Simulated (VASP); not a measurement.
# KCoF3 (Pm-3m) in VASP: a series of runs, part 2 of 2

VASP 6.6.1. The steps go on from the part before.

## 5. Single point, PBEsol, collinear spin, ferromagnetic start

The input, INCAR:

```
ALGO     = Normal         # electronic algorithm
EDIFF    = 1E-7           # SCF threshold, eV
ENCUT    = 520            # plane-wave cutoff, eV
GGA      = PS             # functional
ISIF     = 2              # what is computed and relaxed
ISMEAR   = 0              # smearing method
ISPIN    = 2              # spin polarisation
LASPH    = T              # aspherical terms in the spheres
LCHARG   = T              # write CHGCAR
LELF     = T              # ELF
LMAXMIX  = 4              # l up to which the mixer works
LORBIT   = 11             # projections on sites
LREAL    = F              # projectors in reciprocal space
LVHAR    = T            
LWAVE    = F              # write WAVECAR
MAGMOM   = 0 2.82 0 0 0   # initial moments
NBANDS   = 32             # bands
NELM     = 150            # most SCF steps
PREC     = Accurate       # precision mode
SIGMA    = 0.1            # smearing width, eV
```

The input, KPOINTS:

```
k-points
0
Gamma
  10 10 10
```

The input, POSCAR:

```
KCoF3
1.0
    4.0308138900      0.0000000000      0.0000000000
    0.0000000000      4.0308138900      0.0000000000
    0.0000000000      0.0000000000      4.0308138900
K Co F
1 1 3
Direct
    0.0000000000      0.0000000000      0.0000000000
    0.5000000000      0.5000000000      0.5000000000
    0.0000000000      0.5000000000      0.5000000000
    0.5000000000      0.0000000000      0.5000000000
    0.5000000000      0.5000000000      0.0000000000
```

Run with:

```
$ cat potpaw_PBE.64/K_sv/POTCAR potpaw_PBE.64/Co/POTCAR potpaw_PBE.64/F/POTCAR > POTCAR
$ mpirun -np 1 vasp_std > vasp.out
```

It took 2 min on 1 thread of AMD EPYC 9R45 (Zen 5), shared host; peak memory 0.28 GiB.

It converged, with:

* Free energy: -25.4647 eV
* Pressure: -0.2 GPa
* Band gap on the k mesh: zero (filled and empty bands overlap)
* Net moment: 3.00 μB per cell
* Site moments: K -0.00; Co +2.69; F +0.09 μB
* Valence electrons inside the program's atomic spheres: K 7.55; Co 7.76; F 6.08

Levels at points of the mesh, in eV from the Fermi level:
Spin up:
```tsv
k point	band 17	band 18	band 19	band 20	band 21	band 22	band 23	band 24	band 25	band 26
(0.00, 0.00, 0.00)	-2.84	-2.84	-2.75	-2.75	-2.75	2.54	6.23	6.23	8.55	8.75
(0.50, 0.00, 0.00)	-2.84	-2.73	-2.06	-2.06	-1.61	5.62	5.93	7.20	8.77	8.77
(0.50, 0.50, 0.00)	-2.34	-2.07	-2.07	-1.82	-0.37	6.55	7.71	8.18	8.18	9.13
(0.50, 0.50, 0.50)	-1.79	-1.79	-1.79	-0.37	-0.37	6.29	6.29	6.29	9.61	9.79
```
Spin down:
```csv
k point,band 16,band 17,band 18,band 19,band 20,band 21
"(0.00, 0.00, 0.00)",-4.22,-0.61,-0.61,-0.61,0.70,0.70
"(0.50, 0.00, 0.00)",-4.41,-0.59,-0.05,-0.05,0.70,1.48
"(0.50, 0.50, 0.00)",-3.89,-0.05,-0.05,0.25,1.00,2.57
"(0.50, 0.50, 0.50)",-3.87,0.26,0.26,0.26,2.57,2.57
```

Caveat: the PAW data sets were made with another functional, which shifts forces and pressure a little; a cell with one magnetic atom can't hold antiferromagnetic order, which such compounds often take; semilocal functionals often make such compounds metallic where correlation or magnetic order opens a gap, which also shifts bond lengths.

## 6. Single point, PBEsol, collinear spin, ferromagnetic start (13.49 Å³/atom)

This run uses another cell than the first one, of 13.49 Å³/atom.

The input, INCAR:

```
PREC = Accurate
ENCUT = 520
EDIFF = 1E-6
ISMEAR = 0
SIGMA = 0.1
LREAL = False
LASPH = True
NELM = 150
ALGO = Normal
ISIF = 2
LWAVE = False
LCHARG = True
ISPIN = 2
MAGMOM = 0 2.8 0 0 0
LORBIT = 11
LMAXMIX = 4
GGA = PS
LELF = True
LVHAR = True
NBANDS = 32
```

The input, KPOINTS:

```
Automatic mesh
0
Gamma
  10 10 10
```

Edit POSCAR of step 5 so:

```diff
@@ -2,5 +2,5 @@
 1.0
-    4.0308138900      0.0000000000      0.0000000000
-    0.0000000000      4.0308138900      0.0000000000
-    0.0000000000      0.0000000000      4.0308138900
+    4.0707255341      0.0000000000      0.0000000000
+    0.0000000000      4.0707255341      0.0000000000
+    0.0000000000      0.0000000000      4.0707255341
 K Co F
```

Potentials or basis: VASP PAW PBE potentials, release 64 (K_sv, Co, F).

Run with:

```
$ cat potpaw_PBE.64/K_sv/POTCAR potpaw_PBE.64/Co/POTCAR potpaw_PBE.64/F/POTCAR > POTCAR
$ mpirun -np 1 vasp_std > vasp.out
```

It took 2.3 min on 1 thread of Oxide Virtual Turin-like, shared host; peak memory 0.28 GiB.

It converged, with:

* Free energy: -25.4518 eV
* Pressure: -2.5 GPa
* Band gap on the k mesh: zero (filled and empty bands overlap)
* Net moment: 3.00 μB per cell
* Site moments: K -0.00; Co +2.69; F +0.09 μB
* Valence electrons inside the program's atomic spheres: K 7.55; Co 7.71; F 6.07

Levels at points of the mesh, in eV from the Fermi level:
Spin up:
```csv
k point,band 19,band 20,band 21,band 22,band 23,band 24
"(0.00, 0.00, 0.00)",-2.72,-2.72,-2.72,2.46,6.33,6.33
"(0.50, 0.00, 0.00)",-2.06,-2.06,-1.67,5.44,5.89,7.27
"(0.50, 0.50, 0.00)",-2.06,-1.83,-0.45,6.47,7.70,8.05
"(0.50, 0.50, 0.50)",-1.80,-0.45,-0.45,6.31,6.31,6.31
```
Spin down:
```csv
k point,band 15,band 16,band 17,band 18,band 19,band 20,band 21,band 22
"(0.00, 0.00, 0.00)",-4.08,-4.08,-0.58,-0.58,-0.58,0.68,0.68,2.74
"(0.50, 0.00, 0.00)",-4.25,-4.25,-0.55,-0.05,-0.05,0.69,1.42,5.95
"(0.50, 0.50, 0.00)",-4.58,-3.75,-0.05,-0.05,0.24,0.97,2.48,6.77
"(0.50, 0.50, 0.50)",-3.73,-3.73,0.25,0.25,0.25,2.48,2.48,6.41
```

Caveat: the PAW data sets were made with another functional, which shifts forces and pressure a little; a cell with one magnetic atom can't hold antiferromagnetic order, which such compounds often take; semilocal functionals often make such compounds metallic where correlation or magnetic order opens a gap, which also shifts bond lengths.

## 7. Single point, PBEsol, collinear spin, ferromagnetic start (13.88 Å³/atom)

This run uses another cell than the first one, of 13.88 Å³/atom.

The input, INCAR:

```
ALGO = Normal
EDIFF = 1E-7
ENCUT = 520
GGA = PS
ISIF = 2
ISMEAR = 0
ISPIN = 2
LASPH = True
LCHARG = False
LMAXMIX = 4
LORBIT = 11
LREAL = False
LWAVE = False
MAGMOM = 0 2.8 0 0 0
NBANDS = 32
NELM = 150
PREC = Accurate
SIGMA = 0.1
```

The input, KPOINTS:

```
k-points
0
Gamma
  10 10 10
```

Edit POSCAR of step 6 so:

```diff
@@ -2,5 +2,5 @@
 1.0
-    4.0707255341      0.0000000000      0.0000000000
-    0.0000000000      4.0707255341      0.0000000000
-    0.0000000000      0.0000000000      4.0707255341
+    4.1098695270      0.0000000000      0.0000000000
+    0.0000000000      4.1098695270      0.0000000000
+    0.0000000000      0.0000000000      4.1098695270
 K Co F
```

Potentials or basis: VASP PAW PBE potentials, release 64 (K_sv, Co, F).

Run with:

```
$ cat potpaw_PBE.64/K_sv/POTCAR potpaw_PBE.64/Co/POTCAR potpaw_PBE.64/F/POTCAR > POTCAR
$ mpirun -np 1 vasp_std > vasp.out
```

OUTCAR:

```text
EDIFF = 1E-7
   ENCUT = 520
   GGA = PS
   ISIF = 2
   ISMEAR = 0
   ISPIN = 2
   LASPH = True
   LORBIT = 11
   LREAL = False
   NELM = 150
   PREC = Accurate

 ion  position               nearest neighbor table
   1  0.000  0.000  0.000-
   2  0.500  0.500  0.500-   3 2.05   4 2.05   5 2.05   5 2.05   4 2.05   3 2.05
   3  0.000  0.500  0.500-   2 2.05   2 2.05
   4  0.500  0.000  0.500-   2 2.05   2 2.05
   5  0.500  0.500  0.000-   2 2.05   2 2.05

  LATTYP: Found a simple cubic cell.
 ALAT       =     4.1098695270

  Lattice vectors:

 A1 = (   4.1098695270,   0.0000000000,   0.0000000000)
 A2 = (   0.0000000000,   4.1098695270,   0.0000000000)
 A3 = (   0.0000000000,   0.0000000000,   4.1098695270)

Analysis of symmetry for initial positions (statically):
=====================================================================
 Subroutine PRICEL returns:
 Original cell was already a primitive cell.

 Routine SETGRP: Setting up the symmetry group for a
 simple cubic supercell.

 Subroutine GETGRP returns: Found 48 space group operations
 (whereof 48 operations were pure point group operations)
 out of a pool of 48 trial point group operations.

The static configuration has the point symmetry O_h .

Analysis of symmetry for dynamics (positions and initial velocities):
=====================================================================
 Subroutine PRICEL returns:
 Original cell was already a primitive cell.

 Routine SETGRP: Setting up the symmetry group for a
 simple cubic supercell.

 Subroutine GETGRP returns: Found 48 space group operations
 (whereof 48 operations were pure point group operations)
 out of a pool of 48 trial point group operations.

The dynamic configuration has the point symmetry O_h .

Analysis of structural, dynamic, and magnetic symmetry:
=====================================================================
 Subroutine PRICEL returns:
 Original cell was already a primitive cell.

 Routine SETGRP: Setting up the symmetry group for a
 simple cubic supercell.

 Subroutine GETGRP returns: Found 48 space group operations
 (whereof 48 operations were pure point group operations)
 out of a pool of 48 trial point group operations.

The overall configuration has the point symmetry O_h .

 Subroutine INISYM returns: Found 48 space group operations
 (whereof 48 operations are pure point group operations),
 and found     1 'primitive' translations

----------------------------------------------------------------------------------------

                                     Primitive cell

  volume of cell :      69.4199

  direct lattice vectors                    reciprocal lattice vectors
     4.109869527  0.000000000  0.000000000     0.243316727  0.000000000  0.000000000
     0.000000000  4.109869527  0.000000000     0.000000000  0.243316727  0.000000000
     0.000000000  0.000000000  4.109869527     0.000000000  0.000000000  0.243316727

  length of vectors
     4.109869527  4.109869527  4.109869527     0.243316727  0.243316727  0.243316727

[... 84 lines left out ...]
   ENCUT  =  520.0 eV  38.22 Ry    6.18 a.u.   7.64  7.64  7.64*2*pi/ulx,y,z
   NELM   =    150;   NELMIN=  2; NELMDL= -5     # of ELM steps
   EDIFF  = 0.1E-06   stopping-criterion for ELM
   LREAL  =      F    real-space projection
   EDIFFG = 0.1E-05   stopping-criterion for IOM
   NSW    =      0    number of steps for IOM
   IBRION =     -1    ionic relax: 0-MD 1-quasi-New 2-CG
   NFREE  =      0    steps in history (QN), initial steepest desc. (CG)
   ISIF   =      2    stress and relaxation
   ISYM   =      2    0-nonsym 1-usesym 2-fastsym
   POTIM  = 0.5000    time-step for ionic-motion
   TEBEG  =    0.0;   TEEND  =   0.0 temperature during run
   PSTRESS=    0.0 pullay stress
   NELECT =      39.0000    total number of electrons
   NUPDOWN=      -1.0000    fix difference up-down
   EMIN   =  10.00;   EMAX   =-10.00  energy-range for DOS
   EFERMI =   0.00;   METHOD = LEGACY
   ISMEAR =     0;   SIGMA  =   0.10  broadening in eV -4-tet -1-fermi 0-gaus
   EFERMI_NEDOS =   21; number of points for ismear=-14 and -15
   IALGO  =     38    algorithm
   IMIX   =      4    mixing-type and parameters
     AMIX     =   0.40;   BMIX     =  1.00
     AMIX_MAG =   1.60;   BMIX_MAG =  1.00
  volume/ion in A,a.u.               =      13.88        93.69
  Fermi-wavevector in a.u.,A,eV,Ry     =   1.350833  2.552704 24.827229  1.824750
  Thomas-Fermi vector in A             =   2.478305
   LORBIT       =     11    0 simple, 1 ext, 2 COOP (PROOUT), +10 PAW based schemes
   GGA     = PS    functional components
   LHFCALC =     F    Hartree Fock is set to
   AEXX    =    0.0000 exact exchange contribution
   IVDW    =     0    specifies the selected vdW correction
   LEPSILON=     F    determine dielectric tensor
   LRPA    =     F    only Hartree local field effects (RPA)
 spin polarized calculation
 Gauss-broadening in eV      SIGMA  =   0.10
  energy-cutoff  :      520.00
  volume of cell :       69.42
 maximum number of plane-waves:      1888
 NGX is ok and might be reduce to    32
   NGX = 15   NGY = 15   NGZ = 15

 number of electron      39.0000046 magnetization       2.9999857

 Free energy of the ion-electron system (eV)
  ---------------------------------------------------
  ext. energy  EPLUGINS =         0.00000000
  ---------------------------------------------------
  free energy    TOTEN  =       -25.41304166 eV

  energy without entropy =      -25.38287818  energy(sigma->0) =      -25.39795992

 E-fermi :   2.0947     XC(G=0):  -9.9181

 val. band max:        2.0937498803   @ k =   0.3000   0.3000   0.1000
 cond. band min:       2.0952742222   @ k =   0.4000   0.4000   0.2000
 fundamental gap:      0.0015243419
 Fermi energy:         2.0946711307

 spin component 1

 k-point     1 :       0.0000    0.0000    0.0000
  band No.  band energies     occupation
      1     -27.0129      1.00000
      2     -21.5016      1.00000
      3     -20.9811      1.00000
      4     -20.9811      1.00000
      5     -10.5614      1.00000
      6     -10.5614      1.00000
[... 805 lines left out ...]
     30      14.5366      0.00000
     31      15.0581      0.00000

 [... further k-points ...]

 spin component 2

 k-point     1 :       0.0000    0.0000    0.0000
  band No.  band energies     occupation
      1     -27.0132      1.00000
      2     -21.3251      1.00000
      3     -20.7961      1.00000
      4     -20.7961      1.00000
      5     -10.5615      1.00000
      6     -10.5615      1.00000
[... 805 lines left out ...]
     30      14.7371      0.00000
     31      15.2398      0.00000

 [... further k-points ...]

 [bands above 31 left out]

------------------------ aborting loop because EDIFF is reached ----------------------------------------

  FORCE on cell =-STRESS in cart. coord.  units (eV):
  Direction    XX          YY          ZZ          XY          YZ          ZX
  --------------------------------------------------------------------------------------
  -------------------------------------------------------------------------------------
  Total       -1.9237840     -1.9237840     -1.9237840     -0.0000000      0.0000000     -0.0000000
  in kB      -44.3999821    -44.3999821    -44.3999821     -0.0000000      0.0000000     -0.0000000
  external PRESSURE =     -44.3999821 kB  Pullay stress =       0.0000000 kB

 VOLUME and BASIS-vectors are now :
 -----------------------------------------------------------------------------
  energy-cutoff  :      520.00
  volume of cell :       69.42
      direct lattice vectors                 reciprocal lattice vectors
     4.109869527  0.000000000  0.000000000     0.243316727  0.000000000  0.000000000
     0.000000000  4.109869527  0.000000000     0.000000000  0.243316727  0.000000000
     0.000000000  0.000000000  4.109869527     0.000000000  0.000000000  0.243316727

 POSITION                                       TOTAL-FORCE (eV/Angst)
 -----------------------------------------------------------------------------------
      0.00000      0.00000      0.00000         0.000000      0.000000      0.000000
      2.05493      2.05493      2.05493         0.000000      0.000000      0.000000
      0.00000      2.05493      2.05493         0.000000      0.000000      0.000000
      2.05493      0.00000      2.05493         0.000000      0.000000      0.000000
      2.05493      2.05493      0.00000         0.000000      0.000000      0.000000
 -----------------------------------------------------------------------------------
    total drift:                                0.000000     -0.000000     -0.000000

  FREE ENERGIE OF THE ION-ELECTRON SYSTEM (eV)
  ---------------------------------------------------
  free  energy   TOTEN  =       -25.4130416640 eV

  energy  without entropy=      -25.3828781809  energy(sigma->0) =      -25.39795992

 total charge

# of ion       s       p       d       tot
------------------------------------------
    1        1.952   5.571   0.021   7.544
    2        0.254   0.320   7.088   7.662
    3        1.729   4.337   0.000   6.066
    4        1.729   4.337   0.000   6.066
    5        1.729   4.337   0.000   6.066
--------------------------------------------------
tot          7.394  18.901   7.109  33.404

 magnetization (x)

# of ion       s       p       d       tot
------------------------------------------
    1       -0.000  -0.000  -0.000  -0.001
    2        0.017   0.016   2.664   2.697
    3        0.006   0.081   0.000   0.087
    4        0.006   0.081   0.000   0.087
    5        0.006   0.081   0.000   0.087
--------------------------------------------------
tot          0.036   0.260   2.663   2.959
```

OSZICAR:

```text
N       E                     dE             d eps       ncg     rms          rms(c)
DAV:   1     0.366643012947E+03    0.36664E+03   -0.19228E+04  7168   0.129E+03
DAV:   2     0.379011642217E+01   -0.36285E+03   -0.33788E+03  7896   0.354E+02
DAV:   3    -0.276255057874E+02   -0.31416E+02   -0.30951E+02  8800   0.113E+02
DAV:   4    -0.284431688447E+02   -0.81766E+00   -0.81279E+00 10376   0.168E+01
DAV:   5    -0.284529265913E+02   -0.97577E-02   -0.97556E-02  8960   0.167E+00    0.148E+01
DAV:   6    -0.256345339026E+02    0.28184E+01   -0.16671E+01  9376   0.382E+01    0.158E+01
DAV:   7    -0.254588110966E+02    0.17572E+00   -0.16800E+00  9808   0.192E+01    0.819E+00
DAV:   8    -0.254312375379E+02    0.27574E-01   -0.17971E-01  9424   0.287E+00    0.469E+00
DAV:   9    -0.254113582683E+02    0.19879E-01   -0.24932E-02 10160   0.153E+00    0.463E-01
DAV:  10    -0.254127150138E+02   -0.13567E-02   -0.55548E-03  9944   0.621E-01    0.127E-01
DAV:  11    -0.254129031489E+02   -0.18814E-03   -0.44174E-04  9960   0.226E-01    0.819E-02
DAV:  12    -0.254130100016E+02   -0.10685E-03   -0.80645E-05  8480   0.626E-02    0.466E-02
DAV:  13    -0.254130371221E+02   -0.27121E-04   -0.16123E-05  9392   0.341E-02    0.215E-02
DAV:  14    -0.254130412160E+02   -0.40939E-05   -0.53229E-06  8376   0.147E-02    0.573E-03
DAV:  15    -0.254130416400E+02   -0.42398E-06   -0.59383E-07  8992   0.670E-03    0.179E-03
DAV:  16    -0.254130416640E+02   -0.23997E-07   -0.74188E-08  6432   0.199E-03
   1 F= -.25413042E+02 E0= -.25397960E+02  d E =-.301635E-01  mag=     3.0000
```

stdout:

```text
POSCAR found type information on POSCAR K CoF
 POSCAR found :  3 types and       5 ions
 scaLAPACK will be used
 -----------------------------------------------------------------------------
|                                                                             |
|                                                                             |
|     You enforced a specific xc type in the INCAR file but a different       |
|     I HOPE YOU KNOW WHAT YOU ARE DOING!                                     |
|                                                                             |
 -----------------------------------------------------------------------------

 LDA part: xc-table for (Slater+PW92), standard interpolation
 POSCAR, INCAR and KPOINTS ok, starting setup
 FFT: planning ... GRIDC
 FFT: planning ... GRID_SOFT
 FFT: planning ... GRID
 WAVECAR not read
 entering main loop
```

Run time: 2.5 min. Hardware: 1 thread of Oxide Virtual Turin-like, shared host; peak memory 0.3 GiB.

What came out:

```
Free energy                                           : -25.4130 eV
Pressure                                              : -4.4 GPa
Band gap on the k mesh                                : zero (filled and empty bands overlap)
Net moment                                            : 3.00 μB per cell
Site moments                                          : K -0.00; Co +2.70; F +0.09 μB
Valence electrons inside the program's atomic spheres : K 7.54; Co 7.66; F 6.07
```

Caveat: the cell stands under tension; the PAW data sets were made with another functional, which shifts forces and pressure a little; a cell with one magnetic atom can't hold antiferromagnetic order, which such compounds often take; semilocal functionals often make such compounds metallic where correlation or magnetic order opens a gap, which also shifts bond lengths.

## 8. Summary

| cell | gap on the mesh (eV) | pressure (GPa) | moment (μB) |
| --- | --- | --- | --- |
| a = 4.031 Å, 5 atoms | none | -0.2 | 3.00 |
| a = 4.071 Å, 5 atoms | none | -2.5 | 3.00 |
| a = 3.990 Å, 5 atoms | none | 2.5 | 3.00 |
| a = 4.110 Å, 5 atoms | none | -4.4 | 3.00 |

Alike in all rows: task single point; level PBEsol; potentials or basis VASP PAW PBE potentials, release 64 (K_sv, Co, F); spin collinear, ferromagnetic start; k mesh 10 × 10 × 10; cutoff (eV) 520; smearing gaussian 0.1 eV.

Caveats: the PAW data sets were made with another functional, which shifts forces and pressure a little; a cell with one magnetic atom can't hold antiferromagnetic order, which such compounds often take; semilocal functionals often make such compounds metallic where correlation or magnetic order opens a gap, which also shifts bond lengths; the cell stands under tension (at least some runs).

Total energies depend on the potentials used, so only differences within one code and one set of settings carry meaning.
